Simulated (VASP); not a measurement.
# Mg6BeNb (P4/mmm) in VASP: a series of runs

Runs on Mg6BeNb. Level: PBE. Tasks: single point.

Everything below comes from runs of VASP 6.6.1. Logs are shortened: lines on timing, memory, paths and dates and some standing lists are left out, and cuts for length are marked.

## 1. The cell of the first run

The structure is tetragonal, space group P4/mmm (No. 123). The conventional cell has a = 6.196 Å, b = 6.196 Å, c = 4.129 Å, α = 90.00°, β = 90.00°, γ = 90.00°. Be (site symmetry 4/mmm) has 12 Mg at 3.10 to 3.24 Å and 2 Be at 4.13 Å within 4.2 Å. Within 4.2 Å of Mg (site symmetry mmm) lie 10 Mg at 3.03 to 4.13 Å and 2 Be at 3.10 Å and 2 Nb at 3.10 Å. Mg (site symmetry m2m) has 8 Mg at 2.67 to 3.53 Å and 2 Nb at 2.80 Å and 2 Be at 3.24 Å within 3.6 Å. Within 3.7 Å of Nb (site symmetry 4/mmm) lie 12 Mg at 2.80 to 3.10 Å.

## 2. Single point, PBE (Ba replaced by Be, lengths x 0.942, strained)

File INCAR:

```
SYSTEM = Mg6BeNb
PREC = Accurate
ENCUT = 520
EDIFF = 1E-6
ISMEAR = 0
SIGMA = 0.1
LREAL = .FALSE.
LASPH = .TRUE.
NELM = 100
ALGO = Normal
ISIF = 2
LWAVE = .FALSE.
LCHARG = .TRUE.
GGA = PE
LELF = .TRUE.
LVHAR = .TRUE.
NBANDS = 24
```

File KPOINTS:

```
Automatic mesh
0
G
  6 6 10
  0 0 0
```

File POSCAR:

```
Mg6BeNb
1.0
    6.1960262582      0.0000000000      0.0000000000
    0.0000000000      6.1960262582      0.0000000000
    0.0000000000      0.0000000000      4.1285216546
Be Mg Nb
1 6 1
Direct
    0.5000000000      0.5000000000      0.5000000000
    0.5000000000      0.0000000000      0.5000000000
    0.0000000000      0.5000000000      0.5000000000
    0.2154520000      0.7845480000      0.0000000000
    0.7845480000      0.2154520000      0.0000000000
    0.2154520000      0.2154520000      0.0000000000
    0.7845480000      0.7845480000      0.0000000000
    0.0000000000      0.0000000000      0.5000000000
```

Potentials or basis: VASP PAW PBE potentials, release 64 (Be, Mg, Nb_sv).

Run with:

```sh
$ cat potpaw_PBE.64/Be/POTCAR potpaw_PBE.64/Mg/POTCAR potpaw_PBE.64/Nb_sv/POTCAR > POTCAR
$ mpirun -np 1 vasp_std > vasp.out
```

OUTCAR:

```text
SYSTEM = Mg6BeNb
   PREC = Accurate
   ENCUT = 520
   EDIFF = 1E-6
   ISMEAR = 0
   LREAL = .FALSE.
   LASPH = .TRUE.
   NELM = 100
   ISIF = 2
   GGA = PE

 ion  position               nearest neighbor table
   1  0.500  0.500  0.500-
   2  0.500  0.000  0.500-   4 3.03   5 3.03   6 3.03   7 3.03   4 3.03   5 3.03   6 3.03   7 3.03
                             8 3.10   8 3.10
   3  0.000  0.500  0.500-   4 3.03   5 3.03   6 3.03   7 3.03   4 3.03   5 3.03   6 3.03   7 3.03
                             8 3.10   8 3.10
   4  0.215  0.785  0.000-   6 2.67   7 2.67   8 2.80   8 2.80   2 3.03   2 3.03   3 3.03   3 3.03
                             7 3.53   6 3.53
   5  0.785  0.215  0.000-   6 2.67   7 2.67   8 2.80   8 2.80   2 3.03   2 3.03   3 3.03   3 3.03
                             7 3.53   6 3.53
   6  0.215  0.215  0.000-   4 2.67   5 2.67   8 2.80   8 2.80   2 3.03   2 3.03   3 3.03   3 3.03
                             5 3.53   4 3.53
   7  0.785  0.785  0.000-   4 2.67   5 2.67   8 2.80   8 2.80   2 3.03   2 3.03   3 3.03   3 3.03
                             5 3.53   4 3.53
   8  0.000  0.000  0.500-   4 2.80   5 2.80   6 2.80   7 2.80   4 2.80   5 2.80   6 2.80   7 2.80
                             2 3.10   3 3.10   3 3.10   2 3.10

  LATTYP: Found a simple tetragonal cell.
 ALAT       =     6.1960262582
 C/A-ratio  =     0.6663176498

  Lattice vectors:

 A1 = (   6.1960262582,   0.0000000000,   0.0000000000)
 A2 = (   0.0000000000,   6.1960262582,   0.0000000000)
 A3 = (   0.0000000000,   0.0000000000,   4.1285216546)

Analysis of symmetry for initial positions (statically):
=====================================================================
 Subroutine PRICEL returns:
 Original cell was already a primitive cell.

 Routine SETGRP: Setting up the symmetry group for a
 simple tetragonal supercell.

 Subroutine GETGRP returns: Found 16 space group operations
 (whereof 16 operations were pure point group operations)
 out of a pool of 16 trial point group operations.

The static configuration has the point symmetry D_4h.

Analysis of symmetry for dynamics (positions and initial velocities):
=====================================================================
 Subroutine PRICEL returns:
 Original cell was already a primitive cell.

 Routine SETGRP: Setting up the symmetry group for a
 simple tetragonal supercell.

 Subroutine GETGRP returns: Found 16 space group operations
 (whereof 16 operations were pure point group operations)
 out of a pool of 16 trial point group operations.

The dynamic configuration has the point symmetry D_4h.

 Subroutine INISYM returns: Found 16 space group operations
 (whereof 16 operations are pure point group operations),
 and found     1 'primitive' translations

----------------------------------------------------------------------------------------

                                     Primitive cell

  volume of cell :     158.4970

  direct lattice vectors                    reciprocal lattice vectors
     6.196026258  0.000000000  0.000000000     0.161393764  0.000000000  0.000000000
     0.000000000  6.196026258  0.000000000     0.000000000  0.161393764  0.000000000
     0.000000000  0.000000000  4.128521655     0.000000000  0.000000000  0.242217453

  length of vectors
     6.196026258  6.196026258  4.128521655     0.161393764  0.161393764  0.242217453

  position of ions in fractional coordinates (direct lattice)
     0.500000000  0.500000000  0.500000000
     0.500000000  0.000000000  0.500000000
     0.000000000  0.500000000  0.500000000
     0.215452000  0.784548000  0.000000000
     0.784548000  0.215452000  0.000000000
     0.215452000  0.215452000  0.000000000
     0.784548000  0.784548000  0.000000000
     0.000000000  0.000000000  0.500000000

  ion indices of the primitive-cell ions
   primitive index   ion index
                 1           1
                 2           2
                 3           3
                 4           4
                 5           5
                 6           6
                 7           7
                 8           8

----------------------------------------------------------------------------------------

 KPOINTS: Automatic mesh

Automatic generation of k-mesh.
 Grid dimensions read from file:
 generate k-points for:    6    6   10

 Generating k-lattice:

  Cartesian coordinates                     Fractional coordinates (reciprocal lattice)
     0.026898961  0.000000000  0.000000000     0.166666667  0.000000000  0.000000000
     0.000000000  0.026898961  0.000000000     0.000000000  0.166666667  0.000000000
     0.000000000  0.000000000  0.024221745     0.000000000  0.000000000  0.100000000

  Length of vectors
     0.026898961  0.026898961  0.024221745

  Shift w.r.t. Gamma in fractional coordinates (k-lattice)
     0.000000000  0.000000000  0.000000000

 Subroutine IBZKPT returns following result:
 ===========================================

 Found     60 irreducible k-points:

 Following reciprocal coordinates:
            Coordinates               Weight
  0.000000  0.000000  0.000000      1.000000
  0.166667  0.000000  0.000000      4.000000
  0.333333  0.000000  0.000000      4.000000
  0.500000  0.000000  0.000000      2.000000
  0.166667  0.166667  0.000000      4.000000
  0.333333  0.166667  0.000000      8.000000
[... 16 lines left out ...]
  0.333333  0.000000  0.200000      8.000000
  0.500000  0.000000  0.200000      4.000000
 [... further k-points ...]
   k-points           NKPTS =     60   k-points in BZ     NKDIM =     60   number of bands    NBANDS=     24
   number of dos      NEDOS =    301   number of ions     NIONS =      8
   total plane-waves  NPLWV =  73728
   dimension x,y,z NGX =    48 NGY =   48 NGZ =   32
   dimension x,y,z NGXF=    96 NGYF=   96 NGZF=   64
   ions per type =               1   6   1
   NGX,Y,Z   is equivalent  to a cutoff of  12.88, 12.88, 12.89 a.u.
   NGXF,Y,Z  is equivalent  to a cutoff of  25.76, 25.76, 25.77 a.u.
 SYSTEM =  Mg6BeNb
   PREC   = accura    normal or accurate (medium, high low for compatibility)
   ISTART =      0    job   : 0-new  1-cont  2-samecut
   ICHARG =      2    charge: 1-file 2-atom 10-const
   ISPIN  =      1    spin polarized calculation?
   LNONCOLLINEAR =      F non collinear calculations
   LSORBIT =      F    spin-orbit coupling
   LASPH  =      T    aspherical Exc in radial PAW
   ENCUT  =  520.0 eV  38.22 Ry    6.18 a.u.  11.52 11.52  7.68*2*pi/ulx,y,z
   NELM   =    100;   NELMIN=  2; NELMDL= -5     # of ELM steps
   EDIFF  = 0.1E-05   stopping-criterion for ELM
   LREAL  =      F    real-space projection
   EDIFFG = 0.1E-04   stopping-criterion for IOM
   NSW    =      0    number of steps for IOM
   IBRION =     -1    ionic relax: 0-MD 1-quasi-New 2-CG
   NFREE  =      0    steps in history (QN), initial steepest desc. (CG)
   ISIF   =      2    stress and relaxation
   ISYM   =      2    0-nonsym 1-usesym 2-fastsym
   POTIM  = 0.5000    time-step for ionic-motion
   TEBEG  =    0.0;   TEEND  =   0.0 temperature during run
   PSTRESS=    0.0 pullay stress
   NELECT =      27.0000    total number of electrons
   NUPDOWN=      -1.0000    fix difference up-down
   EMIN   =  10.00;   EMAX   =-10.00  energy-range for DOS
   EFERMI =   0.00;   METHOD = LEGACY
   ISMEAR =     0;   SIGMA  =   0.10  broadening in eV -4-tet -1-fermi 0-gaus
   EFERMI_NEDOS =   21; number of points for ismear=-14 and -15
   IALGO  =     38    algorithm
   IMIX   =      4    mixing-type and parameters
     AMIX     =   0.40;   BMIX     =  1.00
     AMIX_MAG =   1.60;   BMIX_MAG =  1.00
  volume/ion in A,a.u.               =      19.81       133.70
  Fermi-wavevector in a.u.,A,eV,Ry     =   0.907519  1.714962 11.205632  0.823591
  Thomas-Fermi vector in A             =   2.031336
   LORBIT       =      0    0 simple, 1 ext, 2 COOP (PROOUT), +10 PAW based schemes
   GGA     = PE    functional components
   LHFCALC =     F    Hartree Fock is set to
   AEXX    =    0.0000 exact exchange contribution
   IVDW    =     0    specifies the selected vdW correction
   LEPSILON=     F    determine dielectric tensor
   LRPA    =     F    only Hartree local field effects (RPA)
 non-spin polarized calculation
 Gauss-broadening in eV      SIGMA  =   0.10
  energy-cutoff  :      520.00
  volume of cell :      158.50
 maximum number of plane-waves:      4308
 NGX is ok and might be reduce to    48
   NGX = 23   NGY = 23   NGZ = 15

 number of electron      26.9999999 magnetization

 Free energy of the ion-electron system (eV)
  ---------------------------------------------------
  ext. energy  EPLUGINS =         0.00000000
  ---------------------------------------------------
  free energy    TOTEN  =       -19.28749698 eV

  energy without entropy =      -19.27039516  energy(sigma->0) =      -19.27894607

 E-fermi :   3.7395     XC(G=0):  -9.1569

 val. band max:        3.7386719540   @ k =   0.0000   0.0000   0.0000
 cond. band min:       3.7441003457   @ k =   0.0000   0.0000   0.1000
 fundamental gap:      0.0054283917
 Fermi energy:         3.7394823991

 k-point     1 :       0.0000    0.0000    0.0000
  band No.  band energies     occupation
      1     -50.5066      2.00000
      2     -26.6387      2.00000
      3     -26.6356      2.00000
      4     -26.6356      2.00000
      5      -3.2986      2.00000
      6       0.0272      2.00000
[... 16 lines left out ...]
     23       9.3365      0.00000
     24       9.3365      0.00000

 k-point     2 :       0.1667    0.0000    0.0000
  band No.  band energies     occupation
      1     -50.5066      2.00000
      2     -26.6387      2.00000
      3     -26.6357      2.00000
      4     -26.6356      2.00000
      5      -3.1896      2.00000
      6      -0.6711      2.00000
[... 16 lines left out ...]
     23       8.8516      0.00000
     24       9.4413      0.00000
[... 565 lines left out ...]
     23       8.6540      0.00000
     24       8.8386      0.00000

 k-point    24 :       0.5000    0.0000    0.2000
  band No.  band energies     occupation
      1     -50.5063      2.00000
      2     -26.6484      2.00000
      3     -26.6350      2.00000
      4     -26.6347      2.00000
      5      -2.0974      2.00000
      6      -1.8003      2.00000
[... 16 lines left out ...]
     23       8.6430      0.00000
     24       8.9093      0.00000

 [... further k-points ...]

------------------------ aborting loop because EDIFF is reached ----------------------------------------

  FORCE on cell =-STRESS in cart. coord.  units (eV):
  Direction    XX          YY          ZZ          XY          YZ          ZX
  --------------------------------------------------------------------------------------
  -------------------------------------------------------------------------------------
  Total        3.5317061      3.5317061      6.2928072      0.0000000      0.0000000      0.0000000
  in kB       35.7004809     35.7004809     63.6112519      0.0000000      0.0000000      0.0000000
  external PRESSURE =      45.0040712 kB  Pullay stress =       0.0000000 kB

 VOLUME and BASIS-vectors are now :
 -----------------------------------------------------------------------------
  energy-cutoff  :      520.00
  volume of cell :      158.50
      direct lattice vectors                 reciprocal lattice vectors
     6.196026258  0.000000000  0.000000000     0.161393764  0.000000000  0.000000000
     0.000000000  6.196026258  0.000000000     0.000000000  0.161393764  0.000000000
     0.000000000  0.000000000  4.128521655     0.000000000  0.000000000  0.242217453

 POSITION                                       TOTAL-FORCE (eV/Angst)
 -----------------------------------------------------------------------------------
      3.09801      3.09801      2.06426         0.000000      0.000000      0.000000
      3.09801      0.00000      2.06426         0.000000      0.000000      0.000000
      0.00000      3.09801      2.06426         0.000000      0.000000      0.000000
      1.33495      4.86108      0.00000         1.455064     -1.455064      0.000000
      4.86108      1.33495      0.00000        -1.455064      1.455064     -0.000000
      1.33495      1.33495      0.00000         1.455064      1.455064      0.000000
      4.86108      4.86108      0.00000        -1.455064     -1.455064      0.000000
      0.00000      0.00000      2.06426         0.000000      0.000000      0.000000
 -----------------------------------------------------------------------------------
    total drift:                               -0.000000      0.000000      0.000000

  FREE ENERGIE OF THE ION-ELECTRON SYSTEM (eV)
  ---------------------------------------------------
  free  energy   TOTEN  =       -19.2874969773 eV

  energy  without entropy=      -19.2703951591  energy(sigma->0) =      -19.27894607
```

It took 2.8 min on 1 thread of Intel Xeon Platinum 8259CL at 2.50GHz (Skylake/Cascade Lake), shared host; peak memory 0.41 GiB.

Results:

```yaml
Free_energy: -19.2875 eV
Pressure: 4.5 GPa
Largest_force: 2.058 eV/Å
Band_gap_on_the_k_mesh: zero (an odd number of electrons rules out a gap without spin polarisation)
```

Forces on the atoms (eV/Å):
```
Be   0.000  0.000  0.000
Mg   0.000  0.000  0.000
Mg   0.000  0.000  0.000
Mg   1.455 -1.455  0.000
Mg  -1.455  1.455  0.000
Mg   1.455  1.455  0.000
Mg  -1.455 -1.455  0.000
Nb   0.000  0.000  0.000
```

Stress tensor (GPa, compression positive):
```
3.57 0.00 0.00
0.00 3.57 0.00
0.00 0.00 6.36
```

Levels at points of the mesh, in eV from the Fermi level:
| k point | band 10 | band 11 | band 12 | band 13 | band 14 | band 15 | band 16 | band 17 |
| --- | --- | --- | --- | --- | --- | --- | --- | --- |
| (0.00, 0.00, 0.00) | -1.02 | -0.84 | -0.13 | -0.13 | 0.00 | 0.00 | 0.87 | 1.30 |
| (0.50, 0.00, 0.00) | -2.08 | -1.31 | -0.39 | -0.11 | 0.79 | 0.94 | 1.91 | 2.03 |
| (0.50, 0.50, 0.00) | -1.04 | -0.32 | -0.32 | 0.12 | 1.28 | 1.28 | 2.04 | 2.39 |
| (0.00, 0.00, 0.50) | -1.66 | -1.24 | -1.24 | -1.23 | -0.80 | -0.33 | 1.28 | 1.36 |
| (0.50, 0.00, 0.50) | -1.39 | -1.10 | -0.87 | -0.67 | -0.06 | 0.07 | 0.72 | 0.93 |
| (0.50, 0.50, 0.50) | -2.81 | -2.58 | -2.44 | -0.37 | 0.44 | 0.44 | 0.54 | 1.27 |

Caveat: the cell differs from its parent crystal (Ba replaced by Be, lengths x 0.942, strained); the cell stands under pressure; forces of over 1 eV/Å act on the atoms, so gaps and moduli don't describe the material at rest.

(Part 1 of 2 ends here.)
